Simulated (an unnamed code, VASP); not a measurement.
## Cross-check of GeSe between VASP and the unnamed code

Wanted: the spread between two codes on one cell, functional and k mesh. Of the first pair: The two relaxations start from unlike cells of this crystal (the structure described is the unnamed code's start), so only their ends are compared.

Main program and level: unnamed code; plane waves, with VASP 6.6.1 beside it; PBEsol.

**1. The starting structure**

It takes space group Fm-3m (No. 225, cubic). Conventional cell: a = 5.617 Å, b = 5.617 Å, c = 5.617 Å, α = 90.00°, β = 90.00°, γ = 90.00°. Nearest to Ge lie 6 Se at 2.81 Å. Nearest to Se lie 6 Ge at 2.81 Å. Farther neighbours and most contacts between anions are not listed.

As a file:

```cif
data_structure
_symmetry_space_group_name_H-M 'Fm-3m'
_symmetry_Int_Tables_number 225
_cell_length_a 5.6169
_cell_length_b 5.6169
_cell_length_c 5.6169
_cell_angle_alpha 90.000
_cell_angle_beta 90.000
_cell_angle_gamma 90.000
_cell_volume 177.21
loop_
_atom_site_label
_atom_site_type_symbol
_atom_site_symmetry_multiplicity
_atom_site_Wyckoff_symbol
_atom_site_fract_x
_atom_site_fract_y
_atom_site_fract_z
_atom_site_occupancy
Ge1 Ge 4 a 0.00000 0.00000 0.00000 1
Se1 Se 4 b 0.50000 0.00000 0.00000 1
```

**2. VASP: relaxation of cell and atoms, PBEsol, pair 1**

The relaxed volume is the usual yardstick between codes: in a stiff, nearly cubic crystal its relative difference is about their pressure difference at one cell divided by the bulk modulus.

Lines of VASP's logs that name or quote its potential files are left out.

Contents of INCAR:

```
SYSTEM = GeSe
PREC = Accurate
ENCUT = 500
EDIFF = 1E-07
NELM = 120
ISMEAR = 0
SIGMA = 0.01
LREAL = .FALSE.
ALGO = Normal
GGA = PS
NBANDS = 16
LORBIT = 11
LWAVE = .FALSE.
LCHARG = .FALSE.
ISIF = 3
IBRION = 2
NSW = 80
EDIFFG = -0.005
LASPH = .TRUE.
GGA_COMPAT = .FALSE.
NELMIN = 4
EFERMI = MIDGAP
KPAR = 2
```

Contents of POSCAR:

```
GeSe
1.0
    0.0000000000      2.7816512574      2.7816512574
    2.7816512574      0.0000000000      2.7816512574
    2.7816512574      2.7816512574      0.0000000000
Ge Se
1 1
Direct
    0.0000000000      0.0000000000      0.0000000000
    0.5000000000      0.5000000000      0.5000000000
```

Contents of KPOINTS:

```
Automatic mesh
0
Gamma
12 12 12
0 0 0
```

The projector-augmented-wave data sets are Ge_d and Se (PBE family, release 64).

Started as:

```sh
$ mpirun -np 2 vasp_std
```

Numbers of over 12 decimals in the logs are rounded to 6 here.

Output:

```text
[banner, memory and clock lines left out]
running    2 mpi-ranks, on    1 nodes
 distrk:  each k-point on    1 cores,    2 groups
 distr:  one band on    1 cores,    1 groups

 POSCAR found type information on POSCAR GeSe
 POSCAR found :  2 types and       2 ions
|                                                                             |
|               ----> ADVICE to this user running VASP <----                  |
|                                                                             |
|     You enforced a specific xc type in the INCAR file but a different       |
|     [... a line on the potential file left out ...]
|     I HOPE YOU KNOW WHAT YOU ARE DOING!                                     |
|                                                                             |

 LDA part: xc-table for (Slater+PW92), standard interpolation
 POSCAR, INCAR and KPOINTS ok, starting setup
 FFT: planning ... GRIDC
 FFT: planning ... GRID_SOFT
 FFT: planning ... GRID
 WAVECAR not read
 entering main loop
       N       E                     dE             d eps       ncg     rms          rms(c)
DAV:   1     0.114500110531E+03    0.11450E+03   -0.10176E+04  2480   0.258E+03
DAV:   2     0.354618411738E+01   -0.11095E+03   -0.10767E+03  2600   0.486E+02
DAV:   3    -0.904567025948E+01   -0.12592E+02   -0.12560E+02  2792   0.993E+01
DAV:   4    -0.933974113999E+01   -0.29407E+00   -0.29403E+00  2848   0.157E+01
DAV:   5    -0.934409970921E+01   -0.43586E-02   -0.43585E-02  2808   0.222E+00    0.323E+00
DAV:   6    -0.926829901531E+01    0.75801E-01   -0.19084E-01  3528   0.349E+00    0.196E+00
DAV:   7    -0.926614666986E+01    0.21523E-02   -0.32355E-02  2880   0.954E-01    0.827E-01
DAV:   8    -0.926625282972E+01   -0.10616E-03   -0.35737E-03  3064   0.720E-01    0.574E-02
DAV:   9    -0.926623296117E+01    0.19869E-04   -0.40925E-04  3472   0.258E-01    0.361E-02
DAV:  10    -0.926623844274E+01   -0.54816E-05   -0.37483E-05  2832   0.421E-02    0.669E-03
DAV:  11    -0.926623823916E+01    0.20358E-06   -0.71854E-06  3216   0.378E-02    0.216E-03
DAV:  12    -0.926623817035E+01    0.68804E-07   -0.47548E-07  2976   0.879E-03
   1 F= -.92662382E+01 E0= -.92662382E+01  d E =-.926624E+01
 curvature:   0.00 expect dE= 0.000E+00 dE for cont linesearch  0.000E+00
 trial: gam= 0.00000 g(F)=  0.143E-61 g(S)=  0.214E-04 ort = 0.000E+00 (trialstep = 0.100E+01)
 search vector abs. value=  0.214E-04
 bond charge predicted
       N       E                     dE             d eps       ncg     rms          rms(c)
DAV:   1    -0.926649427590E+01   -0.25604E-03   -0.38078E-03  2880   0.107E+00    0.960E-02
DAV:   2    -0.926629802883E+01    0.19625E-03   -0.25430E-04  2992   0.286E-01    0.473E-02
DAV:   3    -0.926623688414E+01    0.61145E-04   -0.11515E-04  3008   0.168E-01    0.946E-03
DAV:   4    -0.926623340538E+01    0.34788E-05   -0.91082E-06  2992   0.487E-02    0.265E-03
DAV:   5    -0.926623338071E+01    0.24667E-07   -0.42610E-07  2720   0.892E-03
   2 F= -.92662334E+01 E0= -.92662334E+01  d E =0.478964E-05
 trial-energy change:    0.000005  1 .order    0.000005   -0.000021    0.000031
 step:   0.4099(harm=  0.4099)  dis= 0.00000  next Energy=    -9.266243 (dE=-0.438E-05)
 bond charge predicted
       N       E                     dE             d eps       ncg     rms          rms(c)
DAV:   1    -0.926633101184E+01   -0.97606E-04   -0.13255E-03  2872   0.631E-01    0.567E-02
DAV:   2    -0.926626270301E+01    0.68309E-04   -0.88949E-05  2992   0.168E-01    0.279E-02
DAV:   3    -0.926624135516E+01    0.21348E-04   -0.40221E-05  2984   0.992E-02    0.556E-03
DAV:   4    -0.926623965611E+01    0.16990E-05   -0.31382E-06  3008   0.285E-02    0.156E-03
DAV:   5    -0.926623963890E+01    0.17211E-07   -0.14195E-07  2016   0.519E-03
   3 F= -.92662396E+01 E0= -.92662396E+01  d E =-.146855E-05
 curvature:  -0.20 expect dE=-0.212E-06 dE for cont linesearch -0.212E-06
 trial: gam=-0.17151 g(F)=  0.125E-59 g(S)=  0.103E-05 ort = 0.470E-05 (trialstep = 0.882E+00)
 search vector abs. value=  0.501E-07
 reached required accuracy - stopping structural energy minimisation
```

Parts of OUTCAR (step 2):

```text
ion  position               nearest neighbor table
   1  0.000  0.000  0.000-   2 2.78   2 2.78   2 2.78   2 2.78   2 2.78   2 2.78
   2  0.500  0.500  0.500-   1 2.78   1 2.78   1 2.78   1 2.78   1 2.78   1 2.78

  LATTYP: Found a face centered cubic cell.
 ALAT       =     5.5633025148

 Subroutine GETGRP returns: Found 48 space group operations
 (whereof 48 operations were pure point group operations)

The static configuration has the point symmetry O_h .

 Found     72 irreducible k-points:

   k-points           NKPTS =     72   k-points in BZ     NKDIM =     72   number of bands    NBANDS=     16

   dimension x,y,z NGX =    30 NGY =   30 NGZ =   30
   dimension x,y,z NGXF=    60 NGYF=   60 NGZF=   60

   ENCUT  =  500.0 eV  36.75 Ry    6.06 a.u.   7.17  7.17  7.17*2*pi/ulx,y,z

   NELECT =      20.0000    total number of electrons

 k-points in reciprocal lattice and weights: Automatic mesh
   0.00000000  0.00000000  0.00000000       0.001
   0.08333333  0.00000000  0.00000000       0.005
   0.16666667  0.00000000  0.00000000       0.005
   0.25000000  0.00000000  0.00000000       0.005
   0.33333333  0.00000000  0.00000000       0.005
   0.41666667  0.00000000  0.00000000       0.005
   0.50000000  0.00000000  0.00000000       0.002
   0.08333333  0.08333333  0.00000000       0.003
   0.16666667  0.08333333  0.00000000       0.014
[...]
-0.33333333  0.50000000  0.16666667       0.007
  -0.25000000  0.50000000  0.25000000       0.003

 average (electrostatic) potential at core
       1 -74.0601       2 -53.2690

 E-fermi :   5.5432

 k-point     1 :       0.0000    0.0000    0.0000
  band No.  band energies     occupation
    ...
      6      -9.7289      2.00000
      7       0.0810      2.00000
      8       3.0489      2.00000
      9       3.0489      2.00000
     10       3.0489      2.00000
     11       9.6048      0.00000
     12       9.6048      0.00000
     13       9.6048      0.00000
     14      11.3098      0.00000
     15      11.3098      0.00000
    ...

 k-point     2 :       0.0833    0.0000    0.0000
  band No.  band energies     occupation
    ...
      6      -9.6565      2.00000
      7      -0.3283      2.00000
      8       3.0512      2.00000
      9       3.0512      2.00000
     10       3.3311      2.00000
     11       9.1713      0.00000
     12       9.1713      0.00000
     13       9.2013      0.00000
     14      11.2970      0.00000
     15      11.5075      0.00000
    ...

 k-point     3 :       0.1667    0.0000    0.0000
  band No.  band energies     occupation
    ...
      6      -9.4445      2.00000
      7      -1.2321      2.00000
      8       3.0652      2.00000
      9       3.0652      2.00000
     10       3.8659      2.00000
     11       8.3016      0.00000
     12       8.3016      0.00000
     13       8.3721      0.00000
     14      11.4018      0.00000
     15      12.0582      0.00000
    ...

  Total       -0.0037794     -0.0037794     -0.0037794      0.0000000      0.0000000      0.0000000
  in kB       -0.1407386     -0.1407386     -0.1407386      0.0000000      0.0000000      0.0000000
  external PRESSURE =      -0.1407386 kB  Pullay stress =       0.0000000 kB

  energy-cutoff  :      500.00
  volume of cell :       43.02
      direct lattice vectors                 reciprocal lattice vectors
     0.000000000  2.781178457  2.781178457    -0.179779905  0.179779905  0.179779905
     2.781178457  0.000000000  2.781178457     0.179779905 -0.179779905  0.179779905
     2.781178457  2.781178457 -0.000000000     0.179779905  0.179779905 -0.179779905

 POSITION                                       TOTAL-FORCE (eV/Angst)
 -----------------------------------------------------------------------------------
      0.00000      0.00000      0.00000         0.000000      0.000000      0.000000
      2.78118      2.78118      2.78118        -0.000000     -0.000000     -0.000000
 -----------------------------------------------------------------------------------
    total drift:                               -0.000000      0.000000      0.000000

  FREE ENERGIE OF THE ION-ELECTRON SYSTEM (eV)
  ---------------------------------------------------
  free  energy   TOTEN  =        -9.2662396389 eV

  energy  without entropy=       -9.2662396389  energy(sigma->0) =       -9.26623964

 reached required accuracy - stopping structural energy minimisation

 total charge
# of ion       s       p       d       tot
------------------------------------------
    1        1.345   0.734  10.030  12.109
    2        1.478   2.280   0.040   3.799
--------------------------------------------------
tot          2.823   3.014  10.070  15.907

[... 3 further parts left out ...]
```

CONTCAR:

```
GeSe
   1.00000000000000
     0.0000000000000000    2.7811784567205726    2.7811784567205726
     2.7811784567205726    0.0000000000000000    2.7811784567205726
     2.7811784567205726    2.7811784567205726   -0.0000000000000000
  Ge              Se
     1     1
Direct
     0.0000000000000000    0.0000000000000000    0.0000000000000000
     0.5000000000000000    0.5000000000000000    0.5000000000000000
```

**3. The unnamed code: relaxation of cell and atoms, PBEsol, pair 1**

The unnamed code runs on its PAW soft_1 files.

Its own start cell and the same functional, mesh and smearing now go to the unnamed code, which takes its cutoff from its data sets.

Contents of input.yaml:

```yaml
crystal:
  lattice:
    - [0.0, 2.8084536552, 2.8084536552]
    - [2.8084536552, 0.0, 2.8084536552]
    - [2.8084536552, 2.8084536552, 0.0]
  atoms:
    - { symbol: Ge, position: [0.0, 0.0, 0.0] }
    - { symbol: Se, position: [0.5, 0.5, 0.5] }
kpoints:
  mp_grid: { grid: [12, 12, 12] }
hamiltonian:
  xc: pbesol
  pseudopotentials: { kind: paw, paw: { folder: soft_1 }, xc_functional: pbe }
scf:
  occupations: { method: gaussian, width: 0.01 }
output:
  forces: true
  stress: true
  eigenvalues: true
relax:
  adjacent_minimum: "off"
  f_tol: 0.005
  max_steps: 80
  cell: { stress_tol: 0.05 }
```

Started as:

```sh
$ dft run input.yaml --threads 4 --pin off --max-ram 10240MiB --backend cpu --events-out ev --progress --plain --runs-dir out
```

Output:

```text
Engine: dft, x86_64-unknown-linux-gnu
Pseudopotentials: kind: paw
Pseudopotential: Ge, paw, valence charge 14, recommended cutoff 420 eV (normal), soft_1/Ge.paw
Pseudopotential: Se, paw, valence charge 16, recommended cutoff 420 eV (normal), soft_1/Se.paw
Functional definition: PBEsol
  exchange = pbesol_x
  correlation = pbesol_c
Crystal: 2 atoms, lattice volume = 44.303 Å³
Basis set: ecut = 420 eV, 893 PW (Γ), exchange–correlation on 54×54×54 points (8 copies of the dense FFT grid, shifted against one another)
Bands: 19, of which v1, the nominal top of the filled ones, is band 15 counted from 1 (14 counted from 0)
Symmetry: 48 space group operations
Space group: Fm-3m (ITA 225), of the structure as read, at distance tolerance 3.5e-5 Å
k-points: 72 of 1728
Non-local potential: Ge, projectors of the file, l = 0: 2, l = 1: 2, l = 2: 3, l = 3: 1
Non-local potential: Se, projectors of the file, l = 0: 2, l = 1: 2, l = 2: 3, l = 3: 1
PAW form: soft (Blöchl's): semilocal exchange-correlation on the pseudo side does not see the compensation charge
PAW frozen core: Ge, regenerated for the run's functional, and the local potential with it (the file was generated under x = pbe(κ = 0.804, μ = 0.219515), c = pbe(β = 0.066725))
PAW frozen core: Se, regenerated for the run's functional, and the local potential with it (the file was generated under x = pbe(κ = 0.804, μ = 0.219515), c = pbe(β = 0.066725))
PAW one-centre angular grid: Ge, 590 points (default); XC on 64 Gauss nodes
PAW one-centre angular grid: Se, 590 points (default); XC on 64 Gauss nodes
Initial density: superposition of atomic densities (chi_scale 0.1, normalization cell, long waves kept (reshape's long-wave potential 0.00 eV rms))
Initial wavefunctions: pseudopotential atomic-orbital guess
Functional: x = pbesol(κ = 0.804, μ = 0.123457), c = pbesol(β = 0.046)
SCF iter   1: F=—  HF=-9678.344593 eV  |F-HF|=—  |Δ(HF+E_count)|=         —  Δρ=2.90e-2  dr2=4.24e-1  ethr=3.10e-3  ⟨swp⟩=6.0  Hψ=5985  notcnv=0
preconditioner: auto → none  [insulator: Δε(μ)=0.335 eV  Ē_g=9.959 eV  σ=0.010 eV  W_gap=1.00  n_scr=14 (ndim 8)  ℏωp=17.6 eV  f_vac=0.000  D(μ)=0.00/eV (n_scr^D=0)  ε∞_Penn≈4.1]
SCF iter   2: F=—  HF=-9678.210549 eV  |F-HF|=—  |Δ(HF+E_count)|=   1.34e-1  Δρ=1.03e-2  dr2=5.38e-2  ethr=1.41e-3  ⟨swp⟩=2.8  Hψ=2718  notcnv=0
SCF iter   3: F=—  HF=-9678.193189 eV  |F-HF|=—  |Δ(HF+E_count)|=   1.74e-2  Δρ=1.79e-3  dr2=1.47e-3  ethr=1.79e-4  ⟨swp⟩=3.5  Hψ=2782  notcnv=0
SCF iter   4: F=—  HF=-9678.192855 eV  |F-HF|=—  |Δ(HF+E_count)|=   3.34e-4  Δρ=6.03e-4  dr2=8.72e-5  ethr=4.89e-6  ⟨swp⟩=2.4  Hψ=2410  notcnv=0
SCF iter   5: F=—  HF=-9678.193021 eV  |F-HF|=—  |Δ(HF+E_count)|=   1.66e-4  Δρ=1.04e-4  dr2=3.80e-6  ethr=2.91e-7  ⟨swp⟩=2.0  Hψ=2733  notcnv=0
SCF iter   6: F=—  HF=-9678.193013 eV  |F-HF|=—  |Δ(HF+E_count)|=   8.19e-6  Δρ=2.52e-5  dr2=2.32e-7  ethr=1.27e-8  ⟨swp⟩=2.0  Hψ=2448  notcnv=0
SCF iter   7: F=-9678.193013 eV  HF=-9678.193013 eV  |F-HF|=2.97e-9  |Δ(HF+E_count)|=   4.56e-8  Δρ=2.72e-6  dr2=4.39e-9  ethr=3.33e-10  ⟨swp⟩=4.5  Hψ=5408  notcnv=0
SCF 1 converged in 7 iterations: F = -9678.193013 eV  dr2 = 4.39e-9
  greatest PAW one-centre occupation: 1.000 electrons in one spin orbital (limit 2), on the Se atom at site 1 (counted from 0), in its partial waves of l = 2
relax step   1: F+E_penalty+E_count = -9678.19301277 eV  Δ(F+E_penalty+E_count) = +0.000e0 eV  max|allowed force component| = 2.925e-30 eV/Å  Δτ_max = 0.0000 Å  P = -1.869 GPa  Ω = 44.303 Å³  (7 SCF iters, dr2 threshold 1.00e-7 eV, accepted)
[...]
relax step   3: F+E_penalty+E_count = -9678.20098346 eV  Δ(F+E_penalty+E_count) = -3.150e-3 eV  max|allowed force component| = 1.939e-30 eV/Å  Δτ_max = 0.0000 Å  P = -0.060 GPa  Ω = 43.034 Å³  energy of the carried Pulay correction = +1.530e-4 eV  (6 SCF iters, dr2 threshold 2.00e-7 eV, accepted)
[...]
relax step   4: F+E_penalty+E_count = -9678.20099542 eV  Δ(F+E_penalty+E_count) = -1.196e-5 eV  max|allowed force component| = 3.057e-30 eV/Å  Δτ_max = 0.0000 Å  P = -0.002 GPa  Ω = 42.997 Å³  energy of the carried Pulay correction = +1.576e-4 eV  (6 SCF iters, dr2 threshold 9.02e-9 eV, accepted)
[...]
relax step   5: F+E_penalty+E_count = -9678.20083752 eV  Δ(F+E_penalty+E_count) = +1.579e-4 eV  max|allowed force component| = 1.906e-30 eV/Å  Δτ_max = 0.0000 Å  P = -0.002 GPa  Ω = 42.997 Å³  stress off target by 2.00e-3 GPa  SCF on the basis re-selected at this cell (its energy is not comparable with the rows above)  (9 SCF iters)
basis re-selected at this cell: Δ(F+E_penalty+E_count) = +1.579e-4 eV, ΔP = -0.000 GPa vs the last step (what re-selecting the basis moved, of the pressure what is left beyond the Pulay correction that the steps carried, after the strain that the cell walked since its last selection, with what the two solves' SCF thresholds leave and, on support functions, any second-order correction that the steps lacked; it is no m [...]
SCF converged after 9 iterations
Free energy (F): -9678.200838 eV
Harris-Foulkes:  -9678.200838 eV  (|F-HF|=1.82e-12)
Internal energy: -9678.200838 eV  (E = F + TS)
E sigma→0 (E₀):  -9678.200838 eV
Fermi energy:    9.862278 eV
--- Per-component energies (eV) ---
  E_band       = -503.986752
  E_kinetic    = 202.019779
  E_local      = -4497.550482  (includes V_loc(G=0)·N_el)
  E_nonlocal   = -138.910399
  E_hartree    = 2277.459795
  E_xc         = -156.489932
  E_vxc        = -156.236095  (∫ρ·V_xc dr)
  E_paw        = -4051.590853  (= ΣΔE_a)
  E_vpaw       = -468.228760  (= ΣTr[D̂ρ^β])
  E_aug_tail   = -0.000385  (compensation charges beyond the density's cutoff)
  E_ewald      = -3315.064750
  E_core_change = 1.926390  (= ΣΔE_core)
  E_smearing   = -0.000000  (= −TS)
  E_closure    = -0.000000  (closes the sum)
  Σ components = -9678.200838   (vs F -9678.200838, Δ=0.00e0)
--- Forces (eV/Å), atoms counted from 1 ---
  atom   1  Ge    -0.00000000     0.00000000     0.00000000
  atom   2  Se    -0.00000000     0.00000000    -0.00000000
  max |Σ_I F_I| component: 4.60e-30 eV/Å
--- Stress (GPa, compression-positive) ---
       -0.002002      -0.000000      -0.000000
       -0.000000      -0.002002      -0.000000
       -0.000000      -0.000000      -0.002002
  P = ⅓ Tr σ = -0.0020 GPa (-0.020 kbar)
--- Band table (eV; the first three rows and the last of 72) ---
  k-point 0: bands = [... 11 lower, 4.3988, 7.3661, 7.3661, 7.3661, 13.9246, 13.9246, 13.9246, 15.6296]
  k-point 1: bands = [... 11 lower, 3.9895, 7.3684, 7.3684, 7.6485, 13.4915, 13.4915, 13.5212, 15.6164]
  k-point 2: bands = [... 11 lower, 3.0859, 7.3823, 7.3823, 8.1839, 12.6225, 12.6225, 12.6919, 15.7211]
  k-point 71: bands = [... 11 lower, 1.2956, 4.0232, 4.0232, 8.8361, 10.8651, 15.3014, 15.3014, 17.0622]
--- Relaxed structure (4 steps of the walk, 4 accepted, 1 SCFs on fresh bases) ---
  F+E_penalty+E_count = -9678.20083752 eV   max|allowed force component| = 1.906e-30 eV/Å   (the final SCF, on the basis selected at the relaxed cell)
  cell:  # Å, volume = 42.9965 Å³
    - [0, 2.780574, 2.780574]
    - [2.780574, 0, 2.780574]
    - [2.780574, 2.780574, 0]
  atoms:
    - { symbol: Ge, position: [0, 0, 0] }
    - { symbol: Se, position: [0.5, 0.5, 0.5] }
```

The job ended after 3 s (4 threads of Intel Xeon 6975P-C (Granite Rapids), shared host; peak memory 0.46 GiB).

The column dr2 measures how far the density is from self-consistency, as an energy; F and HF (Harris–Foulkes) agree once it is small.

**4. Comparison**

Known differences besides the potentials themselves: the data sets hold 30 valence electrons in the unnamed code (on its PAW soft_1 files) and 20 in VASP; the cutoff is 420 eV in the unnamed code and 500 eV in VASP; the unnamed code makes its cores anew for this functional, VASP keeps those of its PBE data sets; the unnamed code adds a Pulay correction to the stress that steers its cell, VASP none. Total energies have different zeros and are not compared.

Compared:

```
                                         quantity  unnamed  VASP  difference
                                      volume (Å³)   43.00  43.02     -0.07 %
edge a after relaxation, in the typed setting (Å)   3.932  3.933     -0.02 %
```

(Continued in part 2 of 2.)

[Lines on the potential files, build, host, timing and source positions are cut from VASP's logs without a mark.]

[Logs are printed without paths, hosts, clocks, repeated set-up lines and the standing remarks that a program may print on its own settings, such as how far it seeks lower states.]

[Hosts, paths, dates, database ids (printed as entryN), source tags and the programs' standing remarks are cut or masked in the printed files.]

[VASP runs that did not converge can be left out without a line of their own.]
